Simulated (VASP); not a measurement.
# LuSb (Fm-3m) in VASP: further runs

LuSb is run at these levels: PBEsol; tasks: relaxation of cell and atoms.

Program: VASP 6.6.1. These are calculated values, not measurements. Logs are shortened: lines on timing, memory, paths and dates and some standing lists are left out, and cuts for length are marked.

## Step 1: The cell of the first run

The structure is cubic, space group Fm-3m (No. 225). Conventional cell: a = 5.996 Å, b = 5.996 Å, c = 5.996 Å, α = 90.00°, β = 90.00°, γ = 90.00°. Within 3.9 Å of Lu (site symmetry m-3m) lie 6 Sb at 3.00 Å. Within 3.9 Å of Sb (site symmetry m-3m) lie 6 Lu at 3.00 Å.

## Step 2: Relaxation of cell and atoms, PBEsol, target pressure 10 GPa, at which the enthalpy is minimised

Contents of INCAR:

```
SYSTEM = LuSb
  PREC = Accurate
  ENCUT = 600
  EDIFF = 1E-7
  ISMEAR = -1
  SIGMA = 0.1
  LREAL = .FALSE.
  LASPH = .TRUE.
  NELM = 80
  ALGO = Normal
  ISIF = 3
  LWAVE = .FALSE.
  LCHARG = .FALSE.
  GGA = PS
  IBRION = 2
  NSW = 100
  EDIFFG = -0.002
  PSTRESS = 100.0
```

Contents of KPOINTS:

```
Automatic mesh
0
G
  14 14 14
  0 0 0
```

Contents of POSCAR:

```
LuSb
1.0
    0.0000000000      2.9981381698      2.9981381698
    2.9981381698      0.0000000000      2.9981381698
    2.9981381698      2.9981381698      0.0000000000
Lu Sb
1 1
Direct
    0.0000000000      0.0000000000      0.0000000000
    0.5000000000      0.5000000000      0.5000000000
```

Potentials or basis: VASP PAW PBE potentials, release 64 (Lu, Sb).

Launch:

```console
$ cat potpaw_PBE.64/Lu/POTCAR potpaw_PBE.64/Sb/POTCAR > POTCAR
$ mpirun -np 1 vasp_std > vasp.out
```

OUTCAR:

```text
SYSTEM = LuSb
   PREC = Accurate
   ENCUT = 600
   EDIFF = 1E-7
   ISMEAR = -1
   LREAL = .FALSE.
   LASPH = .TRUE.
   NELM = 80
   ISIF = 3
   GGA = PS
   IBRION = 2
   NSW = 100
   EDIFFG = -0.002
   PSTRESS = 100.0

 ion  position               nearest neighbor table
   1  0.000  0.000  0.000-   2 3.00   2 3.00   2 3.00   2 3.00   2 3.00   2 3.00
   2  0.500  0.500  0.500-   1 3.00   1 3.00   1 3.00   1 3.00   1 3.00   1 3.00

  LATTYP: Found a face centered cubic cell.
 ALAT       =     5.9962763396

  Lattice vectors:

 A1 = (   0.0000000000,   2.9981381698,   2.9981381698)
 A2 = (   2.9981381698,   0.0000000000,   2.9981381698)
 A3 = (   2.9981381698,   2.9981381698,   0.0000000000)

Analysis of symmetry for initial positions (statically):
=====================================================================
 Subroutine PRICEL returns:
 Original cell was already a primitive cell.

 Routine SETGRP: Setting up the symmetry group for a
 face centered cubic supercell.

 Subroutine GETGRP returns: Found 48 space group operations
 (whereof 48 operations were pure point group operations)
 out of a pool of 48 trial point group operations.

The static configuration has the point symmetry O_h .

Analysis of symmetry for dynamics (positions and initial velocities):
=====================================================================
 Subroutine PRICEL returns:
 Original cell was already a primitive cell.

 Routine SETGRP: Setting up the symmetry group for a
 face centered cubic supercell.

 Subroutine GETGRP returns: Found 48 space group operations
 (whereof 48 operations were pure point group operations)
 out of a pool of 48 trial point group operations.

The dynamic configuration has the point symmetry O_h .

 Subroutine INISYM returns: Found 48 space group operations
 (whereof 48 operations are pure point group operations),
 and found     1 'primitive' translations

----------------------------------------------------------------------------------------

                                     Primitive cell

  volume of cell :      53.8995

  direct lattice vectors                    reciprocal lattice vectors
     0.000000000  2.998138170  2.998138170    -0.166770166  0.166770166  0.166770166
     2.998138170  0.000000000  2.998138170     0.166770166 -0.166770166  0.166770166
     2.998138170  2.998138170  0.000000000     0.166770166  0.166770166 -0.166770166

[... 89 lines left out ...]
   ISIF   =      3    stress and relaxation
   ISYM   =      2    0-nonsym 1-usesym 2-fastsym
   POTIM  = 0.5000    time-step for ionic-motion
   TEBEG  =    0.0;   TEEND  =   0.0 temperature during run
   PSTRESS=  100.0 pullay stress
   NELECT =      30.0000    total number of electrons
   NUPDOWN=      -1.0000    fix difference up-down
   EMIN   =  10.00;   EMAX   =-10.00  energy-range for DOS
   EFERMI =   0.00;   METHOD = LEGACY
   ISMEAR =    -1;   SIGMA  =   0.10  broadening in eV -4-tet -1-fermi 0-gaus
   EFERMI_NEDOS =   21; number of points for ismear=-14 and -15
   IALGO  =     38    algorithm
   IMIX   =      4    mixing-type and parameters
     AMIX     =   0.40;   BMIX     =  1.00
     AMIX_MAG =   1.60;   BMIX_MAG =  1.00
  volume/ion in A,a.u.               =      26.95       181.87
  Fermi-wavevector in a.u.,A,eV,Ry     =   1.346647  2.544793 24.673578  1.813457
  Thomas-Fermi vector in A             =   2.474461
   LORBIT       =      0    0 simple, 1 ext, 2 COOP (PROOUT), +10 PAW based schemes
   GGA     = PS    functional components
   LHFCALC =     F    Hartree Fock is set to
   AEXX    =    0.0000 exact exchange contribution
   IVDW    =     0    specifies the selected vdW correction
   LEPSILON=     F    determine dielectric tensor
   LRPA    =     F    only Hartree local field effects (RPA)
 conjugate gradient relaxation of ions
 non-spin polarized calculation
  energy-cutoff  :      600.00
  volume of cell :       53.90
 maximum number of plane-waves:      1823
 NGX is ok and might be reduce to    36
   NGX = 17   NGY = 17   NGZ = 17

--------------------------------------- Ionic step        1  -------------------------------------------

 number of electron      30.0000006 magnetization

 Free energy of the ion-electron system (eV)
  ---------------------------------------------------
  ext. energy  EPLUGINS =         0.00000000
  ---------------------------------------------------
  free energy    TOTEN  =       -11.55505627 eV

  energy without entropy =      -11.54411406  energy(sigma->0) =      -11.54958516

------------------------ aborting loop because EDIFF is reached ----------------------------------------

  FORCE on cell =-STRESS in cart. coord.  units (eV):
  Direction    XX          YY          ZZ          XY          YZ          ZX
  --------------------------------------------------------------------------------------
  -------------------------------------------------------------------------------------
  Total        0.0987579      0.0987579      0.0987579     -0.0000000      0.0000000      0.0000000
  in kB        2.9356050      2.9356050      2.9356050     -0.0000000      0.0000000      0.0000000
  external PRESSURE =     -97.0643950 kB  Pullay stress =     100.0000000 kB
[... 215 lines left out ...]
--------------------------------------- Ionic step        7  -------------------------------------------

 number of electron      30.0000005 magnetization

 Free energy of the ion-electron system (eV)
  ---------------------------------------------------
  ext. energy  EPLUGINS =         0.00000000
  ---------------------------------------------------
  free energy    TOTEN  =       -11.38527630 eV

  energy without entropy =      -11.37389311  energy(sigma->0) =      -11.37958471

 E-fermi :   5.9920     XC(G=0): -11.1646

 val. band max:        5.9523094738   @ k =   0.1429   0.1429   0.0000
 cond. band min:       6.0222429607   @ k =  -0.0714   0.0714   0.0000
 fundamental gap:      0.0699334869
 Fermi energy:         5.9919850948

 k-point     1 :       0.0000    0.0000    0.0000
  band No.  band energies     occupation
      1     -50.0843      2.00000
      2     -20.7772      2.00000
      3     -20.7772      2.00000
      4     -20.7772      2.00000
      5      -5.1009      2.00000
      6       1.0798      2.00000
[... 505 lines left out ...]
      6       1.0689      2.00000
[... 11 lines left out ...]
     18       9.1570      0.00000
     19      10.5109      0.00000

 [... further k-points ...]

------------------------ aborting loop because EDIFF is reached ----------------------------------------

  FORCE on cell =-STRESS in cart. coord.  units (eV):
  Direction    XX          YY          ZZ          XY          YZ          ZX
  --------------------------------------------------------------------------------------
  -------------------------------------------------------------------------------------
  Total        2.9995871      2.9995871      2.9995871      0.0000000      0.0000000      0.0000000
  in kB       99.9005688     99.9005688     99.9005688      0.0000000      0.0000000      0.0000000
  external PRESSURE =      -0.0994312 kB  Pullay stress =     100.0000000 kB
[... 21 lines left out ...]
  energy  without entropy=      -11.3738931112  energy(sigma->0) =      -11.37958471

  enthalpy is  TOTEN    =        -8.3827037279 eV   P V=        3.0025725749

 reached required accuracy - stopping structural energy minimisation
```

CONTCAR:

```text
LuSb
   1.00000000000000
    -0.0000000000000000    2.8866316345661063    2.8866316345661063
     2.8866316345661063   -0.0000000000000000    2.8866316345661063
     2.8866316345661063    2.8866316345661063    0.0000000000000000
  Lu              Sb
     1     1
Direct
     0.0000000000000000    0.0000000000000000    0.0000000000000000
     0.5000000000000000    0.5000000000000000    0.5000000000000000

  0.00000000E+00  0.00000000E+00  0.00000000E+00
  0.00000000E+00  0.00000000E+00  0.00000000E+00
```

Wall time 24 min (1 thread of AMD EPYC 7R13, shared host); peak memory 0.34 GiB.

What came out:

| Property | Result |
| --- | --- |
| Free energy | -11.3853 eV |
| Relaxed volume | 24.05 Å³/atom |
| Relaxed cell | a = 4.082 Å, b = 4.082 Å, c = 4.082 Å, α = 60.00°, β = 60.00°, γ = 60.00° |
| Space group after relaxing (to 0.1 Å) | Fm-3m (No. 225) |
| Energy change on relaxing (the run minimises the enthalpy) | +84.9 meV/atom |
| Ionic steps | 7 |
| Pressure after relaxing | 10.0 GPa |
| Band gap on the k mesh | zero (bands 15 and 16 overlap by 1.87 eV) |

Step by step:
| step | energy change (eV) | largest force (eV/Å) | pressure (GPa) | volume (Å³) |
| --- | --- | --- | --- | --- |
| 1 | 0.0000 | 0.0000 | 0.29 | 53.90 |
| 2 | 0.8384 | 0.0000 | 27.54 | 42.14 |
| 3 | 0.1597 | 0.0000 | 9.65 | 48.27 |
| 4 | 0.1684 | 0.0000 | 9.96 | 48.13 |
| 5 | 0.1754 | 0.0000 | 10.19 | 48.02 |
| 6 | 0.1643 | 0.0000 | 9.81 | 48.20 |
| 7 | 0.1698 | 0.0000 | 9.99 | 48.11 |

Final structure:
```
Lu Sb
1.0
     0.00000    2.88663    2.88663
     2.88663    0.00000    2.88663
     2.88663    2.88663    0.00000
Lu Sb
1 1
Direct
  0.00000 0.00000 0.00000
  0.50000 0.50000 0.50000
```

Caveat: the cell is relaxed towards a set pressure, so the run minimises the enthalpy, not the energy; the PAW data sets were made with another functional, which shifts forces and pressure a little; spin-orbit coupling is left out, which moves the levels of the heavy elements.

## Step 3: Relaxation of cell and atoms, PBEsol, target pressure 15 GPa, at which the enthalpy is minimised

Contents of INCAR:

```
SYSTEM = LuSb
  ALGO = Normal
  EDIFF = 1E-6
  EDIFFG = -0.002
  ENCUT = 600
  GGA = PS
  IBRION = 2
  ISIF = 3
  ISMEAR = -1
  LASPH = .True.
  LCHARG = .False.
  LREAL = .False.
  LWAVE = .False.
  NELM = 80
  NSW = 100
  PREC = Accurate
  PSTRESS = 150.0
  SIGMA = 0.1
```

Contents of KPOINTS:

```
k-points
0
Gamma
  14 14 14
  0 0 0
```

POSCAR is that of step 2.

Potentials or basis: VASP PAW PBE potentials, release 64 (Lu, Sb).

Launch:

```console
$ cat potpaw_PBE.64/Lu/POTCAR potpaw_PBE.64/Sb/POTCAR > POTCAR
$ mpirun -np 1 vasp_std > vasp.out
```

It took 32 min on 1 thread of AMD EPYC 7R13, shared host; peak memory 0.34 GiB.

It converged, with:

| Quantity | Value |
| --- | --- |
| Free energy | -11.2249 eV |
| Relaxed volume | 23.02 Å³/atom |
| Relaxed cell | a = 4.023 Å, b = 4.023 Å, c = 4.023 Å, α = 60.00°, β = 60.00°, γ = 60.00° |
| Space group after relaxing (to 0.1 Å) | Fm-3m (No. 225) |
| Energy change on relaxing (the run minimises the enthalpy) | +165.1 meV/atom |
| Ionic steps | 21 |
| Pressure after relaxing | 15.0 GPa |
| Band gap on the k mesh | zero (bands 15 and 16 overlap by 1.78 eV) |

The path:
| step | energy change (eV) | largest force (eV/Å) | pressure (GPa) | volume (Å³) |
| --- | --- | --- | --- | --- |
| 1 | 0.0000 | 0.0000 | 0.29 | 53.90 |
| 2 | 2.1774 | 0.0000 | 54.89 | 36.81 |
| 3 | 0.2867 | 0.0000 | 13.77 | 46.52 |
| 4 | 0.3216 | 0.0000 | 14.77 | 46.13 |
| 5 | 0.3353 | 0.0000 | 15.11 | 45.98 |
| 6 | 0.3266 | 0.0000 | 14.92 | 46.07 |
| 7 | 0.3303 | 0.0000 | 14.94 | 46.03 |
| 8 | 0.3320 | 0.0000 | 15.02 | 46.02 |
| 9 | 0.3315 | 0.0000 | 15.08 | 46.02 |
| 10 | 0.3308 | 0.0000 | 15.09 | 46.03 |
| 11 | 0.3305 | 0.0000 | 14.98 | 46.03 |
| 12 | 0.3306 | 0.0000 | 15.11 | 46.03 |
| 13 | 0.3229 | 0.0000 | 14.83 | 46.11 |
| 14 | 0.3276 | 0.0000 | 14.88 | 46.06 |
| 15 | 0.3292 | 0.0000 | 14.94 | 46.05 |
| 16 | 0.3297 | 0.0000 | 14.93 | 46.04 |
| 17 | 0.3302 | 0.0000 | 15.02 | 46.04 |
| 18 | 0.3301 | 0.0000 | 14.86 | 46.04 |
| 19 | 0.3301 | 0.0000 | 15.02 | 46.04 |
| 20 | 0.3301 | 0.0000 | 14.95 | 46.04 |
| 21 | 0.3301 | 0.0000 | 14.99 | 46.04 |

Final structure:
```yaml
crystal:
  lattice:
    - [0.00000, 2.84463, 2.84463]
    - [2.84463, 0.00000, 2.84463]
    - [2.84463, 2.84463, 0.00000]
  atoms:
    - { symbol: Lu, position: [0.00000, 0.00000, 0.00000] }
    - { symbol: Sb, position: [0.50000, 0.50000, 0.50000] }
```

Levels at points of the mesh, in eV from the Fermi level:
| k point | band 12 | band 13 | band 14 | band 15 | band 16 | band 17 | band 18 | band 19 |
| --- | --- | --- | --- | --- | --- | --- | --- | --- |
| (0.00, 0.00, 0.00) | -4.74 | 1.11 | 1.11 | 1.11 | 1.44 | 1.44 | 1.44 | 2.19 |
| (0.50, 0.00, 0.00) | -4.73 | -4.72 | -2.17 | -2.17 | 3.69 | 3.69 | 3.70 | 3.92 |
| (0.50, 0.50, 0.00) | -4.75 | -3.63 | -1.01 | -0.66 | -0.66 | 2.64 | 3.41 | 4.74 |

Caveat: the cell is relaxed towards a set pressure, so the run minimises the enthalpy, not the energy; the PAW data sets were made with another functional, which shifts forces and pressure a little; spin-orbit coupling is left out, which moves the levels of the heavy elements.

(Part 1 of 2 ends here.)

The gap in the log of VASP goes by the Fermi energy; the results here count the filled bands.